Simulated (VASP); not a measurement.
# Li2FeS2 (P-3m1) in VASP: settings compared

One crystal, Li2FeS2, is run at these levels: PBE, LDA+U; tasks: relaxation of cell and atoms, single point.

All numbers are computed with VASP 6.6.1; they aren't measurements. Logs are shortened: lines on timing, memory, paths and dates and some standing lists are left out, and cuts for length are marked.

## Step 1: The crystal as given

Symmetry: P-3m1, No. 164, trigonal system. The conventional cell has a = 3.806 Å, b = 3.806 Å, c = 6.085 Å, α = 90.00°, β = 90.00°, γ = 120.00°. Fe (site symmetry -3m) is surrounded by 6 S at 2.59 Å. S (site symmetry 3m) has 4 Li at 2.35 to 2.54 Å and 3 Fe at 2.59 Å as nearest neighbours. Li (site symmetry 3m) is surrounded by 4 S at 2.35 to 2.54 Å.

The cell comes from a database or a generator and needn't be the stable form of this composition.

## Step 2: Relaxation of cell and atoms, PBE, collinear spin, ferromagnetic start

Contents of INCAR:

```
SYSTEM = Li2FeS2
ALGO = Normal ; EDIFF = 1E-7
EDIFFG = -0.01 ; ENCUT = 900
GGA = PE ; IBRION = 2
ISIF = 3 ; ISMEAR = -1
ISPIN = 2 ; LASPH = .TRUE.
LCHARG = .FALSE. ; LMAXMIX = 4
LORBIT = 11 ; LREAL = .FALSE.
LWAVE = .FALSE. ; MAGMOM = 3 0 0 0 0
NELM = 150 ; NSW = 60
PREC = Accurate ; SIGMA = 0.05
```

Contents of KPOINTS:

```
k-points
0
G
  6 6 4
  0 0 0
```

Contents of POSCAR:

```
Li2FeS2
1.0
    3.8055859341      0.0000000000      0.0000000000
   -1.9027929670      3.2957340952      0.0000000000
    0.0000000000      0.0000000000      6.0849220000
Fe S Li
1 2 2
Direct
    0.0000000000      0.0000000000      0.0000000000
    0.6666666667      0.3333333333      0.2240730000
    0.3333333333      0.6666666667      0.7759270000
    0.6666666667      0.3333333333      0.6408380000
    0.3333333333      0.6666666667      0.3591620000
```

Potentials or basis: VASP PAW PBE potentials, release 64 (Fe, S_h, Li_sv).

On the command line:

```console
cat potpaw_PBE.64/Fe/POTCAR potpaw_PBE.64/S_h/POTCAR potpaw_PBE.64/Li_sv/POTCAR > POTCAR
mpirun -np 1 vasp_std > vasp.out
```

OUTCAR:

```text
SYSTEM = Li2FeS2
   EDIFF = 1E-7
   EDIFFG = -0.01
   ENCUT = 900
   GGA = PE
   IBRION = 2
   ISIF = 3
   ISMEAR = -1
   ISPIN = 2
   LASPH = .TRUE.
   LORBIT = 11
   LREAL = .FALSE.
   NELM = 150
   NSW = 60
   PREC = Accurate

 ion  position               nearest neighbor table
   1  0.000  0.000  0.000-   2 2.59   3 2.59   3 2.59   2 2.59   2 2.59   3 2.59
   2  0.667  0.333  0.224-   5 2.35   5 2.35   5 2.35   1 2.59   1 2.59   1 2.59
   3  0.333  0.667  0.776-   4 2.35   4 2.35   4 2.35   1 2.59   1 2.59   1 2.59
   4  0.667  0.333  0.641-   3 2.35   3 2.35   3 2.35
   5  0.333  0.667  0.359-   2 2.35   2 2.35   2 2.35

  LATTYP: Found a hexagonal cell.
 ALAT       =     3.8055859341
 C/A-ratio  =     1.5989448420

  Lattice vectors:

 A1 = (   3.8055859341,   0.0000000000,   0.0000000000)
 A2 = (  -1.9027929670,   3.2957340952,   0.0000000000)
 A3 = (   0.0000000000,   0.0000000000,   6.0849220000)

Analysis of symmetry for initial positions (statically):
=====================================================================
 Subroutine PRICEL returns:
 Original cell was already a primitive cell.

 Routine SETGRP: Setting up the symmetry group for a
 hexagonal supercell.

 Subroutine GETGRP returns: Found 12 space group operations
 (whereof 12 operations were pure point group operations)
 out of a pool of 24 trial point group operations.

The static configuration has the point symmetry D_3d.

Analysis of symmetry for dynamics (positions and initial velocities):
=====================================================================
 Subroutine PRICEL returns:
 Original cell was already a primitive cell.

 Routine SETGRP: Setting up the symmetry group for a
 hexagonal supercell.

 Subroutine GETGRP returns: Found 12 space group operations
 (whereof 12 operations were pure point group operations)
 out of a pool of 24 trial point group operations.

The dynamic configuration has the point symmetry D_3d.

Analysis of structural, dynamic, and magnetic symmetry:
=====================================================================
 Subroutine PRICEL returns:
 Original cell was already a primitive cell.

 Routine SETGRP: Setting up the symmetry group for a
 hexagonal supercell.

 Subroutine GETGRP returns: Found 12 space group operations
 (whereof 12 operations were pure point group operations)
 out of a pool of 24 trial point group operations.

The overall configuration has the point symmetry D_3d.

 Subroutine INISYM returns: Found 12 space group operations
 (whereof 12 operations are pure point group operations),
 and found     1 'primitive' translations

----------------------------------------------------------------------------------------

                                     Primitive cell

[... 122 lines left out ...]
   AEXX    =    0.0000 exact exchange contribution
   IVDW    =     0    specifies the selected vdW correction
   LEPSILON=     F    determine dielectric tensor
   LRPA    =     F    only Hartree local field effects (RPA)
 conjugate gradient relaxation of ions
 spin polarized calculation
  energy-cutoff  :      900.00
  volume of cell :       76.32
 maximum number of plane-waves:      4710
 NGX is ok and might be reduce to    40
   NGX = 19   NGY = 19   NGZ = 29

--------------------------------------- Ionic step        1  -------------------------------------------

 number of electron      25.9999997 magnetization       3.9999834

 Free energy of the ion-electron system (eV)
  ---------------------------------------------------
  ext. energy  EPLUGINS =         0.00000000
  ---------------------------------------------------
  free energy    TOTEN  =       -24.20747869 eV

  energy without entropy =      -24.18164503  energy(sigma->0) =      -24.19456186

------------------------ aborting loop because EDIFF is reached ----------------------------------------

  FORCE on cell =-STRESS in cart. coord.  units (eV):
  Direction    XX          YY          ZZ          XY          YZ          ZX
  --------------------------------------------------------------------------------------
  -------------------------------------------------------------------------------------
  Total       -0.1016437     -0.1016437      0.0752425     -0.0000000      0.0000000      0.0000000
  in kB       -2.1338417     -2.1338417      1.5795917     -0.0000000      0.0000000      0.0000000
  external PRESSURE =      -0.8960306 kB  Pullay stress =       0.0000000 kB
[... 182 lines left out ...]
--------------------------------------- Ionic step        6  -------------------------------------------

 number of electron      25.9999998 magnetization       3.9999979

 Free energy of the ion-electron system (eV)
  ---------------------------------------------------
  ext. energy  EPLUGINS =         0.00000000
  ---------------------------------------------------
  free energy    TOTEN  =       -24.20831299 eV

  energy without entropy =      -24.18268045  energy(sigma->0) =      -24.19549672

 E-fermi :   4.6210     XC(G=0):  -9.7183

 val. band max:        4.6048451839   @ k =   0.1667   0.0000   0.2500
 cond. band min:       4.6640391080   @ k =   0.1667   0.1667   0.5000
 fundamental gap:      0.0591939241
 Fermi energy:         4.6209786843

 spin component 1

 k-point     1 :       0.0000    0.0000    0.0000
  band No.  band energies     occupation
      1     -41.0079      1.00000
      2     -40.9791      1.00000
      3      -9.0249      1.00000
      4      -7.8966      1.00000
      5      -1.0806      1.00000
      6       0.1921      1.00000
[... 504 lines left out ...]
      5      -0.4887      1.00000
      6      -0.2438      1.00000
[... 11 lines left out ...]
     18       9.2992      0.00000
     19       9.3436      0.00000
 Fermi energy:         4.6209786843

 spin component 2

 k-point     1 :       0.0000    0.0000    0.0000
  band No.  band energies     occupation
      1     -40.9903      1.00000
      2     -40.9618      1.00000
      3      -8.8074      1.00000
      4      -7.6910      1.00000
      5      -0.6604      1.00000
      6       1.7301      1.00000
[... 549 lines left out ...]
  FREE ENERGIE OF THE ION-ELECTRON SYSTEM (eV)
  ---------------------------------------------------
  free  energy   TOTEN  =       -24.2083129875 eV

  energy  without entropy=      -24.1826804472  energy(sigma->0) =      -24.19549672

 reached required accuracy - stopping structural energy minimisation

 total charge

# of ion       s       p       d       tot
------------------------------------------
    1        0.288   0.296   6.037   6.621
    2        0.802   1.316   0.000   2.118
    3        0.802   1.316   0.000   2.118
    4        2.026   0.066   0.000   2.092
    5        2.026   0.066   0.000   2.092
--------------------------------------------------
tot          5.944   3.060   6.037  15.041

 magnetization (x)

# of ion       s       p       d       tot
------------------------------------------
    1        0.021   0.020   3.397   3.437
    2        0.011   0.073   0.000   0.085
    3        0.011   0.073   0.000   0.085
    4        0.003   0.005   0.000   0.008
    5        0.003   0.005   0.000   0.008
--------------------------------------------------
tot          0.049   0.176   3.397   3.622
```

OSZICAR:

```text
N       E                     dE             d eps       ncg     rms          rms(c)
DAV:   1     0.209473018948E+03    0.20947E+03   -0.15551E+04  1824   0.203E+03
DAV:   2    -0.234120683500E+00   -0.20971E+03   -0.20122E+03  1827   0.411E+02
[... 60 lines left out ...]
DAV:   2    -0.242083206103E+02   -0.35544E-04   -0.86098E-04  2324   0.362E-01    0.530E-02
DAV:   3    -0.242083149030E+02    0.57073E-05   -0.81277E-05  2901   0.138E-01    0.183E-02
DAV:   4    -0.242083128103E+02    0.20927E-05   -0.15466E-05  2509   0.247E-02    0.917E-03
DAV:   5    -0.242083126542E+02    0.15612E-06   -0.43981E-06  2483   0.381E-02    0.622E-03
DAV:   6    -0.242083128278E+02   -0.17362E-06   -0.42474E-07  1959   0.983E-03    0.228E-03
DAV:   7    -0.242083129764E+02   -0.14853E-06   -0.10395E-07  1130   0.461E-03    0.787E-04
DAV:   8    -0.242083129875E+02   -0.11169E-07   -0.35824E-08  1020   0.250E-03
   6 F= -.24208313E+02 E0= -.24195497E+02  d E =-.816220E-04  mag=     4.0000
```

CONTCAR:

```text
Li2FeS2
   1.00000000000000
     3.7954412777125528   -0.0000000000001542   -0.0000000000000000
    -1.8977206388065435    3.2869485650560066    0.0000000000000000
    -0.0000000000000000    0.0000000000000000    6.1075421359859288
  Fe              S               Li
     1     2     2
Direct
     0.0000000000000000    0.0000000000000000    0.0000000000000000
     0.6666666667000030    0.3333333332999970    0.2248560146873039
     0.3333333332999970    0.6666666667000030    0.7751439853126960
     0.6666666667000030    0.3333333332999970    0.6392379996670378
     0.3333333332999970    0.6666666667000030    0.3607620003329622

  0.00000000E+00  0.00000000E+00  0.00000000E+00
  0.00000000E+00  0.00000000E+00  0.00000000E+00
  0.00000000E+00  0.00000000E+00  0.00000000E+00
  0.00000000E+00  0.00000000E+00  0.00000000E+00
  0.00000000E+00  0.00000000E+00  0.00000000E+00
```

Wall time 7.3 min (1 thread of AMD EPYC 9R45 (Zen 5), shared host); peak memory 0.42 GiB.

Results:

- Free energy: -24.2083 eV
- Relaxed volume: 15.24 Å³/atom
- Relaxed cell: a = 3.795 Å, b = 3.795 Å, c = 6.108 Å, α = 90.00°, β = 90.00°, γ = 120.00°
- Space group after relaxing (to 0.05 Å): P-3m1 (No. 164)
- Energy gained by relaxing: 0.2 meV/atom
- Ionic steps: 6
- Pressure after relaxing: 0.0 GPa
- Largest force after relaxing: 0.007 eV/Å
- Band gap on the k mesh: none (metal or under the smearing width)
- Net moment: 4.00 μB per cell
- Site moments: Fe +3.44; S +0.09; Li +0.01 μB
- Valence electrons inside the program's atomic spheres: Fe 6.62; S 2.12; Li 2.09

Forces on the atoms (eV/Å):
```
Fe   0.000  0.000  0.000
S    0.000  0.000 -0.006
S    0.000  0.000  0.006
Li   0.000  0.000 -0.007
Li   0.000  0.000  0.007
```

The path:
```csv
step,energy change (eV),largest force (eV/Å),pressure (GPa),volume (Å³)
1,0.0000,0.0356,-0.09,76.32
2,-0.0004,0.0253,-0.02,76.22
3,-0.0006,0.0265,0.10,76.06
4,-0.0007,0.0194,0.00,76.16
5,-0.0008,0.0150,-0.07,76.24
6,-0.0008,0.0067,-0.04,76.19
```

Final structure:
```
Fe S Li
1.0
     3.79544    0.00000    0.00000
    -1.89772    3.28695    0.00000
     0.00000    0.00000    6.10754
Fe S Li
1 2 2
Direct
  0.00000 0.00000 0.00000
  0.66667 0.33333 0.22486
  0.33333 0.66667 0.77514
  0.66667 0.33333 0.63924
  0.33333 0.66667 0.36076
```

Levels at points of the mesh, in eV from the Fermi level:
Spin up:
```tsv
k point	band 13	band 14	band 15	band 16	band 17	band 18
(0.00, 0.00, 0.00)	-1.28	-0.77	-0.77	2.61	3.76	5.37
(0.50, 0.00, 0.00)	-2.70	-1.18	-0.65	3.46	4.15	4.51
(0.00, 0.00, 0.50)	-1.82	-0.51	-0.51	3.46	4.21	4.99
(0.50, 0.00, 0.50)	-2.53	-1.10	-1.00	2.77	3.37	5.03
```
Spin down:
```
           k point  band 9  band 10  band 11  band 12  band 13  band 14
(0.00, 0.00, 0.00)   -1.38    -1.09    -0.33    -0.33     0.27     1.38
(0.50, 0.00, 0.00)   -3.04    -2.78    -0.37     0.21     0.48     1.43
(0.00, 0.00, 0.50)   -1.61    -1.61    -0.35    -0.35     0.40     1.64
(0.50, 0.00, 0.50)   -2.74    -2.32    -0.46     0.21     0.48     1.13
```

Caveat: a cell with one magnetic atom can't hold antiferromagnetic order, which such compounds often take. With open d or f shells a metallic result of PBE can be an artefact of self-interaction; +U or a hybrid may open a gap.

## Step 3: Relaxation of cell and atoms, PBE, collinear spin, ferromagnetic start

INCAR is that of step 2.

KPOINTS is that of step 2.

POSCAR is that of step 2.

Potentials or basis: VASP PAW PBE potentials, release 54 (Fe, S, Li_sv).

On the command line:

```console
cat potpaw_PBE.54/Fe/POTCAR potpaw_PBE.54/S/POTCAR potpaw_PBE.54/Li_sv/POTCAR > POTCAR
mpirun -np 1 vasp_std > vasp.out
```

Run time: 9.2 min. Hardware: 1 thread of AMD EPYC 9R45 (Zen 5), shared host; peak memory 0.42 GiB.

It converged, with:

| Quantity | Value |
| --- | --- |
| Free energy | -24.2098 eV |
| Relaxed volume | 15.24 Å³/atom |
| Relaxed cell | a = 3.795 Å, b = 3.795 Å, c = 6.107 Å, α = 90.00°, β = 90.00°, γ = 120.00° |
| Space group after relaxing (to 0.05 Å) | P-3m1 (No. 164) |
| Energy gained by relaxing | 0.2 meV/atom |
| Ionic steps | 8 |
| Pressure after relaxing | 0.0 GPa |
| Largest force after relaxing | 0.008 eV/Å |
| Band gap on the k mesh | none (metal or under the smearing width) |
| Net moment | 4.00 μB per cell |
| Site moments | Fe +3.44; S +0.14; Li +0.01 μB |
| Valence electrons inside the program's atomic spheres | Fe 6.62; S 3.77; Li 2.09 |

Forces in eV/Å, atoms in the order of the input:
```
Fe   0.000  0.000  0.000
S    0.000  0.000 -0.006
S    0.000  0.000  0.006
Li   0.000  0.000 -0.008
Li   0.000  0.000  0.008
```

Step by step:
```
step  energy change (eV)  largest force (eV/Å)  pressure (GPa)  volume (Å³)
   1              0.0000                0.0333           -0.09        76.32
   2             -0.0003                0.0249           -0.03        76.22
   3             -0.0006                0.0261            0.08        76.07
   4             -0.0006                0.0262            0.10        76.05
   5             -0.0007                0.0193            0.00        76.15
   6             -0.0007                0.0168           -0.09        76.26
   7             -0.0007                0.0146           -0.06        76.22
   8             -0.0008                0.0082           -0.03        76.18
```

Final structure:
```
CELL_PARAMETERS angstrom
3.79529 0.00000 0.00000
-1.89765 3.28682 0.00000
0.00000 0.00000 6.10703
ATOMIC_POSITIONS crystal
Fe 0.00000 0.00000 0.00000
S 0.66667 0.33333 0.22481
S 0.33333 0.66667 0.77519
Li 0.66667 0.33333 0.63934
Li 0.33333 0.66667 0.36066
```

Levels at points of the mesh, in eV from the Fermi level:
Spin up:
```tsv
k point	band 12	band 13	band 14	band 15	band 16	band 17	band 18	band 19
(0.00, 0.00, 0.00)	-1.60	-1.28	-0.77	-0.77	2.62	3.77	5.38	5.38
(0.50, 0.00, 0.00)	-2.93	-2.70	-1.18	-0.65	3.47	4.15	4.52	5.43
(0.00, 0.00, 0.50)	-1.82	-1.82	-0.51	-0.51	3.46	4.21	5.01	5.01
(0.50, 0.00, 0.50)	-2.76	-2.53	-1.10	-1.00	2.77	3.38	5.04	5.98
```
Spin down:
```csv
k point,band 9,band 10,band 11,band 12,band 13,band 14
"(0.00, 0.00, 0.00)",-1.38,-1.09,-0.33,-0.33,0.27,1.38
"(0.50, 0.00, 0.00)",-3.04,-2.78,-0.37,0.21,0.48,1.43
"(0.00, 0.00, 0.50)",-1.61,-1.61,-0.35,-0.35,0.40,1.64
"(0.50, 0.00, 0.50)",-2.74,-2.32,-0.46,0.21,0.48,1.13
```

Caveat: a cell with one magnetic atom can't hold antiferromagnetic order, which such compounds often take.

## Step 4: Relaxation of cell and atoms, PBE, collinear spin, ferromagnetic start

INCAR is that of step 3.

KPOINTS is that of step 3.

POSCAR is that of step 3.

Potentials or basis: VASP PAW PBE potentials, release 54 (Fe, S, Li).

On the command line:

```console
cat potpaw_PBE.54/Fe/POTCAR potpaw_PBE.54/S/POTCAR potpaw_PBE.54/Li/POTCAR > POTCAR
mpirun -np 1 vasp_std > vasp.out
```

Run time: 6.5 min. Hardware: 1 thread of AMD EPYC 9R45 (Zen 5), shared host; peak memory 0.41 GiB.

Results (log left out):

- Free energy: -24.1787 eV
- Relaxed volume: 15.27 Å³/atom
- Relaxed cell: a = 3.797 Å, b = 3.797 Å, c = 6.114 Å, α = 90.00°, β = 90.00°, γ = 120.00°
- Space group after relaxing (to 0.05 Å): P-3m1 (No. 164)
- Energy gained by relaxing: 0.1 meV/atom
- Ionic steps: 6
- Pressure after relaxing: 0.0 GPa
- Largest force after relaxing: 0.009 eV/Å
- Band gap on the k mesh: none (metal or under the smearing width)
- Net moment: 4.00 μB per cell
- Site moments: Fe +3.44; S +0.14; Li +0.02 μB
- Valence electrons inside the program's atomic spheres: Fe 6.62; S 3.77; Li 0.31

Forces on the atoms (eV/Å):
```
Fe   0.000  0.000  0.000
S    0.000  0.000  0.000
S    0.000  0.000  0.000
Li   0.000  0.000 -0.009
Li   0.000  0.000  0.009
```

Step by step:
```csv
step,energy change (eV),largest force (eV/Å),pressure (GPa),volume (Å³)
1,0.0000,0.0253,0.07,76.32
2,-0.0003,0.0230,0.00,76.39
3,-0.0005,0.0184,-0.12,76.53
4,-0.0006,0.0159,-0.01,76.40
5,-0.0006,0.0148,0.04,76.34
6,-0.0007,0.0090,0.02,76.35
```

Final structure:
```xyz
5
Lattice="3.7973 0.0000 0.0000 -1.8986 3.2885 0.0000 0.0000 0.0000 6.1141" Properties=species:S:1:pos:R:3 pbc="T T T"
Fe    0.0000    0.0000    0.0000
S     1.8986    1.0962    1.3711
S     0.0000    2.1924    4.7430
Li    1.8986    1.0962    3.9098
Li    0.0000    2.1924    2.2043
```

Levels at points of the mesh, in eV from the Fermi level:
Spin up:
| k point | band 9 | band 10 | band 11 | band 12 | band 13 | band 14 | band 15 | band 16 | band 17 |
| --- | --- | --- | --- | --- | --- | --- | --- | --- | --- |
| (0.00, 0.00, 0.00) | -1.60 | -1.60 | -1.29 | -0.77 | -0.77 | 2.60 | 3.76 | 5.38 | 5.38 |
| (0.50, 0.00, 0.00) | -3.23 | -2.93 | -2.70 | -1.17 | -0.65 | 3.46 | 4.15 | 4.51 | 5.43 |
| (0.00, 0.00, 0.50) | -2.64 | -1.82 | -1.82 | -0.51 | -0.51 | 3.46 | 4.20 | 5.00 | 5.00 |
| (0.50, 0.00, 0.50) | -2.93 | -2.76 | -2.53 | -1.10 | -1.00 | 2.77 | 3.37 | 5.03 | 5.97 |
Spin down:
```tsv
k point	band 6	band 7	band 8	band 9	band 10	band 11	band 12	band 13
(0.00, 0.00, 0.00)	-1.38	-1.38	-1.10	-0.34	-0.34	0.27	1.39	1.39
(0.50, 0.00, 0.00)	-3.07	-3.04	-2.78	-0.37	0.21	0.48	1.43	1.47
(0.00, 0.00, 0.50)	-2.79	-1.60	-1.60	-0.35	-0.35	0.41	1.64	1.64
(0.50, 0.00, 0.50)	-2.92	-2.74	-2.32	-0.45	0.21	0.48	1.14	1.58
```

Caveat: a cell with one magnetic atom can't hold antiferromagnetic order, which such compounds often take.

(Part 1 of 2 ends here.)
